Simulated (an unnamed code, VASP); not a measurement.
# Cross-check of V4GaS8 between VASP and the unnamed code, part 2 of 2

One calculation is typed for both programs; each brings its own data sets and cutoff. How far apart do they land?

VASP 6.6.1 and the unnamed code.

So far. Step 2 (VASP: single point, PBE, DFT+U): The run ends at a pressure of 8.57 GPa, with forces up to 1.8 eV/Å.

**3. The unnamed code: single point, PBE, DFT+U**

Level of this step: the unnamed code beside VASP: Kohn-Sham DFT, plane waves, PBE, DFT+U (unnamed code).

The unnamed code runs on its default PAW (the set named soft_2) files.

The same cell, functional, mesh and smearing now go to the unnamed code, which takes its cutoff from its data sets.

input.yaml

```yaml
crystal:
  lattice:
    - [3.3995, 1.9627022401, 5.594]
    - [-3.3995, 1.9627022401, 5.594]
    - [0.0, -3.9254044802, 5.594]
  atoms:
    - { symbol: V, position: [0.3944, 0.3944, 0.8115], spin: 2.0 }
    - { symbol: V, position: [0.8115, 0.3944, 0.3944], spin: 2.0 }
    - { symbol: V, position: [0.3944, 0.8115, 0.3944], spin: 2.0 }
    - { symbol: V, position: [0.3903, 0.3903, 0.3903], spin: -2.0 }
    - { symbol: Ga, position: [0.0, 0.0, 0.0] }
    - { symbol: S, position: [0.1384, 0.1384, 0.1384] }
    - { symbol: S, position: [0.1344, 0.1344, 0.5863] }
    - { symbol: S, position: [0.5863, 0.1344, 0.1344] }
    - { symbol: S, position: [0.1344, 0.5863, 0.1344] }
    - { symbol: S, position: [0.6245, 0.6245, 0.1187] }
    - { symbol: S, position: [0.1187, 0.6245, 0.6245] }
    - { symbol: S, position: [0.6245, 0.1187, 0.6245] }
    - { symbol: S, position: [0.6285, 0.6285, 0.6285] }
hamiltonian:
  xc: pbe
  pseudopotentials: { kind: paw }
  hubbard: { sites: [{ species: V, l: d, u_eff: 3.2 }] }
magnetization:
  spin_polarized: true
kpoints:
  mp_grid: { grid: [6, 6, 6] }
scf:
  occupations: { method: fermi_dirac, width: 0.05 }
  n_extra_bands: 13
output:
  forces: true
  stress: true
  eigenvalues: true
```

Run with:

```bash
> dft run input.yaml --threads 4 --pin off --max-ram 9216MiB --backend cpu --events-out ev --progress --plain --runs-dir out
```

Numbers of over 12 decimals in the logs are rounded to 6 here.

Output:

```text
Warning: the band count 70 (scf.n_extra_bands) hosts the net moment |M| = 4.0000 μB (N_el = 113) but caps the reachable moment at 2·n_bands − N_el = 27.0000 μB, below the 74 bands that the automatic rule leaves for it — a moment growing past the seed, or the majority channel's smearing tail, pins there with fewer empty majority states than that count leaves; raise or omit scf.n_extra_bands unless the cap is intended
V: projections on atomic orbitals take those of the free atom [Ne] 3s2 3p6 3d3 4s2, of charge +0.00 (hamiltonian.pseudopotentials.projection_atoms); the dataset's partial waves leave at most 5.8e-7 of an orbital's norm unspanned inside its sphere
Ga: projections on atomic orbitals take those of the free atom [Ar] 3d10 4s2 4p1, of charge +0.00 (hamiltonian.pseudopotentials.projection_atoms); the dataset's partial waves leave at most 1.1e-6 of an orbital's norm unspanned inside its sphere
S: projections on atomic orbitals take those of the free atom [Ne] 3s2 3p4, of charge +0.00 (hamiltonian.pseudopotentials.projection_atoms); the dataset's partial waves leave at most 1.6e-7 of an orbital's norm unspanned inside its sphere
scf.n_extra_bands = 13 over 57 filled bands (N_el = 113.0): the run solves 70 bands
Engine: dft, aarch64-unknown-linux-gnu
Pseudopotentials: kind: paw
Pseudopotential: V, paw, valence charge 13, recommended cutoff 420 eV (normal), V.paw
Pseudopotential: Ga, paw, valence charge 13, recommended cutoff 420 eV (normal), Ga.paw
Pseudopotential: S, paw, valence charge 6, recommended cutoff 420 eV (normal), S.paw
Functional definition: PBE
  parameter kappa = 0.804
  parameter beta = 0.066725
  exchange = pbe_x(kappa = kappa, mu = beta*pi^2/3)
  correlation = pbe_c(beta = beta)
Crystal: 13 atoms, lattice volume = 223.946 Å³
Basis set: ecut = 420 eV, 4369 PW (Γ), exchange–correlation on 96×96×96 points (8 copies of the dense FFT grid, shifted against one another)
Bands: 70, of which v1, the nominal top of the filled ones, is band 57 counted from 1 (56 counted from 0)
Symmetry: 6 space group operations
Space group: R3m (ITA 160), of the structure as read, at distance tolerance 6.1e-5 Å
Magnetic group: BNS 160.65 (UNI 1295), of the structure as read, at distance tolerance 6.1e-5 Å
k-points: 32 of 216 (time reversal used)
Non-local potential: V, projectors of the file, l = 0: 3, l = 1: 2, l = 2: 3, l = 3: 1
Non-local potential: Ga, projectors of the file, l = 0: 2, l = 1: 2, l = 2: 3, l = 3: 1
Non-local potential: S, projectors of the file, l = 0: 2, l = 1: 2, l = 2: 2
PAW form: soft (Blöchl's): semilocal exchange-correlation on the pseudo side does not see the compensation charge
PAW one-centre angular grid: V, 590 points (default); XC on 64 Gauss nodes
PAW one-centre angular grid: Ga, 590 points (default); XC on 64 Gauss nodes
PAW one-centre angular grid: S, 110 points (default); XC on 64 Gauss nodes
Initial density: superposition of atomic densities (chi_scale 0.1, normalization cell, long waves kept (reshape's long-wave potential 0.02 eV rms))
Starting moments: Σ|m| = 8 μB on 4 of 13 sites
Initial wavefunctions: pseudopotential atomic-orbital guess
Functional: x = pbe(κ = 0.804, μ = 0.219515), c = pbe(β = 0.066725)
SCF iter   1: F=—  HF=-22649.697187 eV  |F-HF|=—  |Δ(HF+E_count)|=         —  Δρ=3.04e-2 (↑3.04e-2 ↓3.02e-2)  dr2=1.58e1  dr2_m=7.28e-1  M=2.308 μB ∫|m|=8.533 μB  β_m=0.30  ethr=3.10e-3  ⟨swp⟩=6.0  Hψ=16273  notcnv=0  defer=1
preconditioner: auto → Kerker (q_TF=auto, 2.434 Å⁻¹)  [metal: Δε(μ)=0.000 eV  Ē_g=8.143 eV  σ=0.050 eV  W_gap=0.00  n_scr=58 (ndim 8)  ℏωp=22.3 eV  f_vac=0.000  D(μ)=11.98/eV (n_scr^D=112)]
spin=Collinear: Kerker preconditioning applied to the charge; magnetization (m = ρ↑ − ρ↓) channel mixes plain (no charge-response kernel on spin).
SCF iter   2: F=—  HF=-22649.231299 eV  |F-HF|=—  |Δ(HF+E_count)|=   4.66e-1  Δρ=2.40e-2 (↑2.23e-2 ↓2.40e-2)  dr2=9.70e0  dr2_m=4.05e-1  M=2.895 μB ∫|m|=8.487 μB  β_m=0.30  ethr=3.10e-3  ⟨swp⟩=2.0  Hψ=5637  notcnv=0  defer=290
SCF iter   3: F=—  HF=-22648.098869 eV  |F-HF|=—  |Δ(HF+E_count)|=    1.13e0  Δρ=2.80e-2 (↑2.80e-2 ↓2.64e-2)  dr2=6.27e0  dr2_m=6.99e-1  M=1.388 μB ∫|m|=8.516 μB  β_m=0.30  ethr=3.10e-3  ⟨swp⟩=3.3  Hψ=9208  notcnv=0  defer=289
SCF iter   4: F=—  HF=-22647.790207 eV  |F-HF|=—  |Δ(HF+E_count)|=   3.09e-1  Δρ=1.23e-2 (↑1.23e-2 ↓9.35e-3)  dr2=5.81e-1  dr2_m=1.49e-1  M=2.170 μB ∫|m|=8.484 μB  β_m=0.30  ethr=3.10e-3  ⟨swp⟩=2.7  Hψ=7607  notcnv=0  defer=359
SCF iter   5: F=—  HF=-22647.977570 eV  |F-HF|=—  |Δ(HF+E_count)|=   1.87e-1  Δρ=1.28e-2 (↑9.24e-3 ↓1.28e-2)  dr2=7.40e-1  dr2_m=1.44e-1  M=2.948 μB ∫|m|=8.564 μB  β_m=0.30  ethr=5.14e-4  ⟨swp⟩=2.9  Hψ=7593  notcnv=0  defer=361
SCF iter   6: F=—  HF=-22648.089252 eV  |F-HF|=—  |Δ(HF+E_count)|=   1.12e-1  Δρ=6.00e-3 (↑6.00e-3 ↓5.34e-3)  dr2=4.63e-2  dr2_m=5.50e-2  M=2.821 μB ∫|m|=8.531 μB  β_m=0.30  ethr=5.14e-4  ⟨swp⟩=2.8  Hψ=5877  notcnv=0  defer=336
SCF iter   7: F=—  HF=-22648.197837 eV  |F-HF|=—  |Δ(HF+E_count)|=   1.09e-1  Δρ=5.13e-3 (↑5.13e-3 ↓3.55e-3)  dr2=1.75e-2  dr2_m=3.48e-2  M=2.895 μB ∫|m|=8.548 μB  β_m=0.30  ethr=4.09e-5  ⟨swp⟩=2.2  Hψ=7423  notcnv=0  defer=349
[...]
spin=Collinear: Resta preconditioning applied to the charge; magnetization (m = ρ↑ − ρ↓) channel mixes plain (no charge-response kernel on spin).
[...]
SCF iter   8: F=—  HF=-22648.791473 eV  |F-HF|=—  |Δ(HF+E_count)|=   2.32e-3  Δρ=1.67e-4 (↑1.67e-4 ↓9.26e-5)  dr2=2.48e-4  dr2_m=1.03e-5  M=5.000 μB ∫|m|=8.069 μB  ethr=1.58e-7  ⟨swp⟩=1.0  Hψ=45655  notcnv=0
SCF iter   9: F=—  HF=-22648.792095 eV  |F-HF|=—  |Δ(HF+E_count)|=   6.22e-4  Δρ=7.16e-5 (↑7.16e-5 ↓4.99e-5)  dr2=4.76e-5  dr2_m=1.98e-6  M=5.000 μB ∫|m|=8.075 μB  ethr=2.62e-7  ⟨swp⟩=1.0  Hψ=44839  notcnv=0
SCF iter  10: F=—  HF=-22648.792310 eV  |F-HF|=—  |Δ(HF+E_count)|=   2.15e-4  Δρ=2.70e-5 (↑2.70e-5 ↓1.66e-5)  dr2=4.94e-6  dr2_m=3.26e-7  M=5.000 μB ∫|m|=8.076 μB  ethr=5.14e-8  ⟨swp⟩=1.0  Hψ=45096  notcnv=0
SCF iter  11: F=—  HF=-22648.792324 eV  |F-HF|=—  |Δ(HF+E_count)|=   1.49e-5  Δρ=6.68e-6 (↑6.68e-6 ↓5.82e-6)  dr2=3.02e-7  dr2_m=3.46e-8  M=5.000 μB ∫|m|=8.076 μB  ethr=5.30e-9  ⟨swp⟩=1.0  Hψ=44628  notcnv=0
SCF iter  12: F=—  HF=-22648.792326 eV  |F-HF|=—  |Δ(HF+E_count)|=   1.94e-6  Δρ=5.64e-6 (↑5.64e-6 ↓3.53e-6)  dr2=1.84e-7  dr2_m=1.58e-8  M=5.000 μB ∫|m|=8.076 μB  ethr=3.38e-10  ⟨swp⟩=1.0  Hψ=45311  notcnv=0
SCF iter  13: F=-22648.792327 eV  HF=-22648.792327 eV  |F-HF|=2.48e-8  |Δ(HF+E_count)|=   9.46e-7  Δρ=2.12e-6 (↑2.12e-6 ↓1.78e-6)  dr2=3.25e-8  dr2_m=2.50e-9  M=5.000 μB ∫|m|=8.076 μB  ethr=8.85e-11  ⟨swp⟩=1.0  Hψ=45237  notcnv=0
SCF iter  14: F=-22648.792327 eV  HF=-22648.792327 eV  |F-HF|=2.51e-8  |Δ(HF+E_count)|=  1.16e-10  Δρ=2.12e-6 (↑2.12e-6 ↓1.79e-6)  dr2=3.29e-8  dr2_m=2.51e-9  M=5.000 μB ∫|m|=8.076 μB  ethr=2.88e-11  ⟨swp⟩=1.0  Hψ=55510  notcnv=0
SCF 4 converged in 14 iterations: F = -22648.792327 eV  dr2 = 3.29e-8
  greatest PAW one-centre occupation: 1.000 electrons in one spin orbital (limit 2), on the V atom at site 1 (counted from 0), in its partial waves of l = 0
iter 1 solved again at ethr=2.90e-11 eV; its pass at ethr=3.10e-3 eV (dr2=3.27e-8 eV) is discarded
SCF iter   1: F=—  HF=-22648.792327 eV  |F-HF|=—  |Δ(HF+E_count)|=         —  Δρ=2.12e-6 (↑2.12e-6 ↓1.79e-6)  dr2=3.29e-8  dr2_m=2.51e-9  M=5.000 μB ∫|m|=8.076 μB  β_m=0.30  ethr=2.90e-11  ⟨swp⟩=2.8  Hψ=57266  notcnv=0
preconditioner: auto → Resta (q_TF=auto, 2.434 Å⁻¹)  ε∞=7.4  [insulator: Δε(μ)=0.522 eV  Ē_g=8.860 eV  σ=0.050 eV  W_gap=0.98  n_scr=58 (ndim 8)  ℏωp=22.3 eV  f_vac=0.011  D(μ)=0.00/eV (n_scr^D=0)  ε∞_Penn≈7.4]
spin=Collinear: Resta preconditioning applied to the charge; magnetization (m = ρ↑ − ρ↓) channel mixes plain (no charge-response kernel on spin).
SCF iter   2: F=-22648.792327 eV  HF=-22648.792327 eV  |F-HF|=8.08e-9  |Δ(HF+E_count)|=   3.13e-9  Δρ=1.38e-6 (↑1.38e-6 ↓1.19e-6)  dr2=1.36e-8  dr2_m=1.96e-9  M=5.000 μB ∫|m|=8.076 μB  ethr=2.90e-11  ⟨swp⟩=5.4  Hψ=41261  notcnv=0
SCF 5 converged in 2 iterations: F = -22648.792327 eV  dr2 = 1.36e-8
SCF converged after 2 iterations
Stability not told: the SCF's own minimisation came to no verdict on its close; the lowest value that the minimisation read is 1.3e-2 (residual 2.0e-3): no lower mode is shown, and none is ruled out
Magnetization: 5.0000 μB (59.0000 up, 54.0000 down)
Absolute magnetization: 8.2744 μB (∫|ρ↑−ρ↓|, with the PAW one-centre terms)
Spin contamination: 1.2585 ħ² per cell (⟨S²⟩ above its minimum at these occupations)
Per-site moments (μB) at R_I (Å): [(1.582013, 0.928358), (1.604336, 0.928358), (1.582442, 0.928358), (-0.059656, 0.936481), (0.012607, 0.948395), (-0.092125, 0.958084), (-0.060949, 0.948395), (-0.062631, 0.948395), (-0.060931, 0.948395), (-0.102065, 0.928358), (-0.131542, 0.928358), (-0.101952, 0.928358), (-0.184282, 0.942997)]
Free energy (F): -22648.792327 eV
Harris-Foulkes:  -22648.792327 eV  (|F-HF|=8.08e-9)
Internal energy: -22648.792247 eV  (E = F + TS)
E sigma→0 (E₀):  -22648.792287 eV
Entropy (-TS):   -0.000080 eV (-0.006 meV/atom)
Fermi energy:    9.168865 eV
--- Per-component energies (eV) ---
  E_band       = -911.715931
  E_kinetic    = 2329.581303
  E_local      = -9376.535371  (includes V_loc(G=0)·N_el)
  E_nonlocal   = 475.264651
  E_hartree    = 4168.272674
  E_xc         = -1373.396442
  E_vxc        = -1426.479448  (∫ρ·V_xc dr)
  E_hubbard    = 10.736033  (on-site DFT+U / exact-exchange correction)
  E_vhub       = -2.451702  (the Hubbard potential's part of the band-sum identity)
  E_paw        = -11247.097744  (= ΣΔE_a)
  E_vpaw       = -1247.641459  (= ΣTr[D̂ρ^β])
  E_aug_tail   = 0.000916  (compensation charges beyond the density's cutoff)
  E_ewald      = -7635.618266
  E_smearing   = -0.000080  (= −TS)
  E_closure    = 0.000000  (closes the sum)
  Σ components = -22648.792327   (vs F -22648.792327, Δ=0.00e0)
--- Forces (eV/Å), atoms counted from 1 ---
  atom   1  V     -0.05074996    -1.92877401     1.10891686
  atom   2  V      1.70257300     0.98315893     1.22797475
  atom   3  V     -1.69702056     0.92138411     1.10870608
  atom   4  V      0.26448224     0.15342347    -1.50082247
  atom   5  Ga    -0.05258716    -0.03086798     0.02293066
  atom   6  S      0.03605990     0.02075321    -0.86355724
  atom   7  S     -0.02245164    -0.60769236     0.28555328
  atom   8  S      0.49173637     0.28382753     0.23423049
  atom   9  S     -0.53818482     0.28473417     0.28592820
  atom  10  S      0.05653935     1.09027136    -0.87445871
  atom  11  S     -1.11890080    -0.64721886    -0.59437259
  atom  12  S      0.97230156    -0.49728825    -0.87411319
  atom  13  S     -0.04373130    -0.02579351     0.43309913
  max |Σ_I F_I| component: 8.22e-5 eV/Å
--- Stress (GPa, compression-positive) ---
       10.169720       0.335794      -0.410683
        0.335799       9.781931      -0.238445
       -0.410667      -0.238479       8.676617
  P = ⅓ Tr σ = 9.5428 GPa (95.428 kbar)
--- Band table (eV; the first three rows and the last of 224) ---
  k-point 0 ↑: bands = [... 53 lower, 8.0537, 8.1191, 8.1266, 8.4293, 8.6119, 8.6337, 10.1042, 10.1656, ... 9 higher]
  k-point 1 ↑: bands = [... 53 lower, 7.9221, 8.0593, 8.0969, 8.3350, 8.5552, 8.6068, 10.0514, 10.0802, ... 9 higher]
  k-point 2 ↑: bands = [... 53 lower, 7.8931, 8.0140, 8.1552, 8.2253, 8.4980, 8.5266, 9.9380, 10.0708, ... 9 higher]
  k-point 111 ↓: bands = [... 53 lower, 8.7286, 10.2879, 10.4501, 11.1742, 11.2678, 11.2949, 11.5878, 11.9086, ... 9 higher]
Occupation matrices written to <dir>
```

It took 44 min on 4 threads of Arm Neoverse V2, shared host; peak memory 8 GiB; 2.9 h of CPU time.

The run ends at a pressure of 9.54 GPa, with forces up to 2.3 eV/Å.

**4. Side by side**

Known differences besides the PAW data sets themselves: U acts on the PAW sphere in VASP and on atomic orbitals in the unnamed code, so only states and trends compare; the cutoff is 420 eV in the unnamed code and 350 eV in VASP (PREC = Normal); site moments are counted in spheres of each program's own size. Total energies have different zeros and are not compared.

Both answers:

```
              quantity  unnamed  VASP  difference
        pressure (GPa)    9.54   8.57       +0.97
gap on the k mesh (eV)   0.522  0.000      +0.522
     total moment (μB)    5.00   1.02       +3.97
     moment on V4 (μB)   -0.06  -2.04       +1.98
     moment on V1 (μB)    1.58   1.23       +0.36
     moment on V2 (μB)    1.60   1.23       +0.38
     moment on V3 (μB)    1.58   1.23       +0.36
    moment on S13 (μB)   -0.18  -0.11       -0.07
    moment on S11 (μB)   -0.13  -0.08       -0.05
    moment on S10 (μB)   -0.10  -0.08       -0.02
    moment on S12 (μB)   -0.10  -0.08       -0.02
```

Forces on 10 of the 13 atoms, picked by the larger force of the two programs (eV/Å; atoms numbered as in POSCAR):

```
atom         unnamed x, y, z           VASP x, y, z
  V1   -0.051, -1.929, 1.109   0.000, -1.446, 0.282
  V2     1.703, 0.983, 1.228    1.252, 0.723, 0.282
  V3    -1.697, 0.921, 1.109   -1.252, 0.723, 0.282
  V4    0.264, 0.153, -1.501   0.000, 0.000, -1.840
  S6    0.036, 0.021, -0.864   0.000, 0.000, -0.807
  S7   -0.022, -0.608, 0.286   0.000, -0.618, 0.249
  S9    -0.538, 0.285, 0.286   -0.535, 0.309, 0.249
 S10    0.057, 1.090, -0.874    0.000, 1.720, 0.282
 S11  -1.119, -0.647, -0.594  -1.490, -0.860, 0.282
 S12   0.972, -0.497, -0.874   1.490, -0.860, 0.282
```

The forces differ by 444 meV/Å r.m.s., which is 60.3 % of the r.m.s. force of 0.74 eV/Å (both taken over all components). On this mesh VASP finds no gap and the other program does. By their total or site moments the two runs ended in different magnetic states; the other differences may follow from that, so they don't measure the programs' precision.

**5. Summary of results**

| Quantity | Value |
| --- | --- |
| difference in total moment (single point, PBE, DFT+U) | 4.0 μB |

What this shows: The difference in total moment is 4.0 μB (single point, PBE, DFT+U). The runs ended with unlike moments, so this pair says little about numerical agreement. No further run was made for the single point, PBE, DFT+U pair, so its cause stays open. How closely two codes agree says nothing of how well the functional describes the real material.

[Lines on the potential files, build, host, timing and source positions are cut from VASP's logs without a mark.]

[Logs are printed without paths, hosts, clocks, repeated set-up lines and the standing remarks that a program may print on its own settings, such as how far it seeks lower states.]

[Hosts, paths, dates, database ids (printed as entryN), source tags and the programs' standing remarks are cut or masked in the printed files.]
